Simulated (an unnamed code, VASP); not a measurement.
**InSe in two plane-wave programs**

Aim: how closely do two programs agree when they are given the same cell, functional and k mesh? The cell comes out of the VASP series on this material, whose earlier steps may have relaxed, scaled or displaced it; both programs get it as it stands.

Program: the unnamed code. Level of theory: plane waves, with VASP 6.6.1 beside it; relaxation of cell and atoms at PBEsol and relaxation of cell and atoms at PBE. Results are calculated unless marked as measured.

## 1. The starting structure

The structure is hexagonal, space group P-6m2 (No. 187). Conventional cell: a = 4.012 Å, b = 4.012 Å, c = 16.853 Å, α = 90.00°, β = 90.00°, γ = 120.00°. Nearest to In lie 3 Se at 2.65 Å and 1 In at 2.78 Å. Nearest to Se lie 3 In at 2.65 Å. Se has 3 In at 2.65 Å nearest. Farther neighbours and most contacts between anions are not listed.

Structure file:

```cif
data_structure
_symmetry_space_group_name_H-M 'P-6m2'
_symmetry_Int_Tables_number 187
_cell_length_a 4.0122
_cell_length_b 4.0122
_cell_length_c 16.8532
_cell_angle_alpha 90.000
_cell_angle_beta 90.000
_cell_angle_gamma 120.000
_cell_volume 234.95
loop_
_atom_site_label
_atom_site_type_symbol
_atom_site_symmetry_multiplicity
_atom_site_Wyckoff_symbol
_atom_site_fract_x
_atom_site_fract_y
_atom_site_fract_z
_atom_site_occupancy
In1 In 2 g 0.00000 0.00000 0.08237 1
In2 In 2 i 0.66667 0.33333 0.41763 1
Se1 Se 2 g 0.00000 0.00000 0.34182 1
Se2 Se 2 h 0.33333 0.66667 0.15820 1
```

## 2. The unnamed code: relaxation of cell and atoms, PBEsol

The unnamed code runs on its default PAW (the set named soft_2) files.

The relaxed volume is the usual yardstick between codes: its relative difference is about their pressure difference at one cell divided by the bulk modulus.

Contents of input.yaml:

```yaml
crystal:
  lattice:
    - [4.0122299081, 0.0, 0.0]
    - [-2.0061149541, 3.4746930263, 0.0]
    - [0.0, 0.0, 16.8531916683]
  atoms:
    - { symbol: In, position: [0.3333333333, 0.6666666667, 0.0823725268] }
    - { symbol: In, position: [0.3333333333, 0.6666666667, 0.9176274732] }
    - { symbol: In, position: [0.0, 0.0, 0.4176347948] }
    - { symbol: In, position: [0.0, 0.0, 0.5823652052] }
    - { symbol: Se, position: [0.3333333333, 0.6666666667, 0.3418245714] }
    - { symbol: Se, position: [0.3333333333, 0.6666666667, 0.6581754286] }
    - { symbol: Se, position: [0.6666666667, 0.3333333333, 0.1582028193] }
    - { symbol: Se, position: [0.6666666667, 0.3333333333, 0.8417971807] }
hamiltonian:
  xc: pbesol
  pseudopotentials: { kind: paw }
kpoints:
  mp_grid: { grid: [6, 6, 2] }
scf:
  occupations: { method: gaussian, width: 0.03 }
relax:
  f_tol: 0.01
  max_steps: 60
  cell: { stress_tol: 0.05 }
output:
  forces: true
  stress: true
```

The run is started by

```sh
dft run input.yaml --threads 4 --pin off --max-ram 9216MiB --backend cpu --events-out ev --progress --plain --runs-dir out
```

Numbers of over 12 decimals in the logs are rounded to 6 here.

The log of the run:

```text
Engine: dft, aarch64-unknown-linux-gnu
Pseudopotentials: kind: paw
Pseudopotential: In, paw, valence charge 13, recommended cutoff 420 eV (normal), In.paw
Pseudopotential: Se, paw, valence charge 16, recommended cutoff 420 eV (normal), Se.paw
Functional definition: PBEsol
  exchange = pbesol_x
  correlation = pbesol_c
Crystal: 8 atoms, lattice volume = 234.955 Å³
Basis set: ecut = 420 eV, 4629 PW (Γ), exchange–correlation on 54×54×240 points (8 copies of the dense FFT grid, shifted against one another)
Bands: 70, of which v1, the nominal top of the filled ones, is band 58 counted from 1 (57 counted from 0)
Symmetry: 12 space group operations
Space group: P-6m2 (ITA 187), of the structure as read, at distance tolerance 6.2e-5 Å
k-points: 14 of 72 (time reversal used)
Non-local potential: In, projectors of the file, l = 0: 2, l = 1: 2, l = 2: 2, l = 3: 2
Non-local potential: Se, projectors of the file, l = 0: 2, l = 1: 2, l = 2: 3, l = 3: 1
PAW form: soft (Blöchl's): semilocal exchange-correlation on the pseudo side does not see the compensation charge
PAW frozen core: In, regenerated for the run's functional, and the local potential with it (the file was generated under x = pbe(κ = 0.804, μ = 0.219515), c = pbe(β = 0.066725))
PAW frozen core: Se, regenerated for the run's functional, and the local potential with it (the file was generated under x = pbe(κ = 0.804, μ = 0.219515), c = pbe(β = 0.066725))
PAW one-centre angular grid: In, 590 points (default); XC on 64 Gauss nodes
PAW one-centre angular grid: Se, 590 points (default); XC on 64 Gauss nodes
Initial density: superposition of atomic densities (neutral atoms: chi_scale 0, normalization atom), corrected by the library's trained network
Initial wavefunctions: pseudopotential atomic-orbital guess
Functional: x = pbesol(κ = 0.804, μ = 0.123457), c = pbesol(β = 0.046)
SCF iter   1: F=—  HF=-43802.326915 eV  |F-HF|=—  |Δ(HF+E_count)|=         —  Δρ=4.20e-3  dr2=8.63e-2  ethr=1.77e-3  ⟨swp⟩=6.1  Hψ=3888  notcnv=0  defer=6
preconditioner: auto → Resta (q_TF=auto, 2.426 Å⁻¹)  ε∞=3.3  [insulator: Δε(μ)=0.340 eV  Ē_g=13.850 eV  σ=0.030 eV  W_gap=1.00  n_scr=66 (ndim 8)  ℏωp=21.1 eV  f_vac=0.089  D(μ)=0.00/eV (n_scr^D=0)  ε∞_Penn≈3.3]
SCF iter   2: F=—  HF=-43802.307122 eV  |F-HF|=—  |Δ(HF+E_count)|=   1.98e-2  Δρ=1.40e-3  dr2=5.05e-3  ethr=7.44e-5  ⟨swp⟩=2.8  Hψ=1451  notcnv=0  defer=104
SCF iter   3: F=—  HF=-43802.306508 eV  |F-HF|=—  |Δ(HF+E_count)|=   6.14e-4  Δρ=6.22e-4  dr2=1.13e-3  ethr=4.35e-6  ⟨swp⟩=2.1  Hψ=1361  notcnv=0  defer=104
SCF iter   4: F=—  HF=-43802.306649 eV  |F-HF|=—  |Δ(HF+E_count)|=   1.41e-4  Δρ=1.77e-4  dr2=9.72e-5  ethr=9.71e-7  ⟨swp⟩=2.0  Hψ=1081  notcnv=0  defer=104
SCF iter   5: F=—  HF=-43802.306743 eV  |F-HF|=—  |Δ(HF+E_count)|=   9.44e-5  Δρ=4.23e-5  dr2=4.88e-6  ethr=8.38e-8  ⟨swp⟩=2.1  Hψ=1163  notcnv=0  defer=104
SCF iter   6: F=—  HF=-43802.306749 eV  |F-HF|=—  |Δ(HF+E_count)|=   5.94e-6  Δρ=1.22e-5  dr2=9.03e-7  ethr=4.21e-9  ⟨swp⟩=2.0  Hψ=1642  notcnv=0  defer=104
SCF iter   7: F=—  HF=-43802.306750 eV  |F-HF|=—  |Δ(HF+E_count)|=   9.61e-8  Δρ=5.19e-6  dr2=1.54e-7  ethr=7.79e-10  ⟨swp⟩=2.0  Hψ=1688  notcnv=0  defer=104
SCF iter   8: F=-43802.306750 eV  HF=-43802.306750 eV  |F-HF|=1.37e-8  |Δ(HF+E_count)|=   6.93e-8  Δρ=1.74e-6  dr2=1.00e-8  ethr=8.62e-11  ⟨swp⟩=4.0  Hψ=2920  notcnv=0
SCF 1 converged in 8 iterations: F = -43802.306750 eV  dr2 = 1.00e-8
  greatest PAW one-centre occupation: 1.000 electrons in one spin orbital (limit 2), on the Se atom at site 4 (counted from 0), in its partial waves of l = 2
relax step   1: F+E_penalty+E_count = -43802.30674961 eV  Δ(F+E_penalty+E_count) = +0.000e0 eV  max|allowed force component| = 1.964e-2 eV/Å  Δτ_max = 0.0000 Å  P = -0.081 GPa  Ω = 234.955 Å³  (8 SCF iters, dr2 threshold 1.00e-7 eV, accepted)
[...]
relax step   2: F+E_penalty+E_count = -43802.30671833 eV  Δ(F+E_penalty+E_count) = +3.128e-5 eV  max|allowed force component| = 2.626e-2 eV/Å  Δτ_max = 0.0062 Å  P = +0.074 GPa  Ω = 234.777 Å³  energy of the carried Pulay correction = +3.088e-5 eV  (6 SCF iters, dr2 threshold 2.41e-8 eV, rejected (line search))
[...]
relax step   3: F+E_penalty+E_count = -43802.30691560 eV  Δ(F+E_penalty+E_count) = -1.660e-4 eV  max|allowed force component| = 2.111e-3 eV/Å  Δτ_max = 0.0017 Å  P = +0.001 GPa  Ω = 234.741 Å³  energy of the carried Pulay correction = +3.716e-5 eV  (8 SCF iters, accepted)
[...]
relax step   4: F+E_penalty+E_count = -43802.30688484 eV  Δ(F+E_penalty+E_count) = +3.076e-5 eV  max|allowed force component| = 2.114e-3 eV/Å  Δτ_max = 0.0000 Å  P = +0.001 GPa  Ω = 234.741 Å³  stress off target by 1.81e-3 GPa  SCF on the basis re-selected at this cell (its energy is not comparable with the rows above)  (3 SCF iters)
basis re-selected at this cell: Δ(F+E_penalty+E_count) = +3.076e-5 eV, ΔP = +0.000 GPa vs the last step (what re-selecting the basis moved, of the pressure what is left beyond the Pulay correction that the steps carried, after the strain that the cell walked since its last selection, with what the two solves' SCF thresholds leave and, on support functions, any second-order correction that the steps lacked; it is no m [...]
SCF converged after 3 iterations
Free energy (F): -43802.306885 eV
Harris-Foulkes:  -43802.306885 eV  (|F-HF|=1.46e-11)
Internal energy: -43802.306885 eV  (E = F + TS)
E sigma→0 (E₀):  -43802.306885 eV
Fermi energy:    7.265181 eV
--- Per-component energies (eV) ---
  E_band       = -1846.788894
  E_kinetic    = 1446.258666
  E_local      = -15854.722535  (includes V_loc(G=0)·N_el)
  E_nonlocal   = -896.892630
  E_hartree    = 7294.802897
  E_xc         = -1265.793532
  E_vxc        = -789.982077  (∫ρ·V_xc dr)
  E_paw        = -23808.212691  (= ΣΔE_a)
  E_vpaw       = -341.054060  (= ΣTr[D̂ρ^β])
  E_aug_tail   = -0.002312  (compensation charges beyond the density's cutoff)
  E_ewald      = -10722.722159
  E_core_change = 4.977412  (= ΣΔE_core)
  E_smearing   = -0.000000  (= −TS)
  E_closure    = 0.000000  (closes the sum)
  Σ components = -43802.306885   (vs F -43802.306885, Δ=0.00e0)
--- Forces (eV/Å), atoms counted from 1 ---
  atom   1  In    -0.00000000     0.00000000    -0.00211428
  atom   2  In    -0.00000000     0.00000000     0.00211428
  atom   3  In     0.00000000    -0.00000000     0.00028199
  atom   4  In     0.00000000    -0.00000000    -0.00028199
  atom   5  Se    -0.00000000     0.00000000     0.00011320
  atom   6  Se    -0.00000000     0.00000000    -0.00011320
  atom   7  Se    -0.00000000     0.00000000    -0.00008150
  atom   8  Se    -0.00000000     0.00000000     0.00008150
  max |Σ_I F_I| component: 1.85e-17 eV/Å
--- Stress (GPa, compression-positive) ---
        0.001807       0.000000      -0.000000
        0.000000       0.001807      -0.000000
       -0.000000      -0.000000      -0.001543
  P = ⅓ Tr σ = 0.0007 GPa (0.007 kbar)
--- Relaxed structure (3 steps of the walk, 2 accepted, 1 SCFs on fresh bases) ---
  F+E_penalty+E_count = -43802.30688484 eV   max|allowed force component| = 2.114e-3 eV/Å   (the final SCF, on the basis selected at the relaxed cell)
  cell:  # Å, volume = 234.7405 Å³
    - [4.010585, 2.885561708277638e-11, 0.0]
    - [-2.005292, 3.473268, 0.0]
    - [0.0, 0.0, 16.851635]
  atoms:
    - { symbol: In, position: [0.333333, 0.666667, 0.082388] }
    - { symbol: In, position: [0.333333, 0.666667, 0.917612] }
    - { symbol: In, position: [-1.8503717076008884e-17, -3.238150488543893e-17, 0.417617] }
    - { symbol: In, position: [-1.8503717076008884e-17, -3.238150488543893e-17, 0.582383] }
    - { symbol: Se, position: [0.333333, 0.666667, 0.341913] }
    - { symbol: Se, position: [0.333333, 0.666667, 0.658087] }
    - { symbol: Se, position: [0.666667, 0.333333, 0.158101] }
    - { symbol: Se, position: [0.666667, 0.333333, 0.841899] }
```

Elapsed: 17 s, on 4 threads of Arm Neoverse V1, shared host; peak memory 0.72 GiB.

[end of part 1 of 2]

[Lines on the potential files, build, host, timing and source positions are cut from VASP's logs without a mark.]

[Logs are printed without paths, hosts, clocks, repeated set-up lines and the standing remarks that a program may print on its own settings, such as how far it seeks lower states.]

[Hosts, paths, dates, database ids (printed as entryN), source tags and the programs' standing remarks are cut or masked in the printed files.]
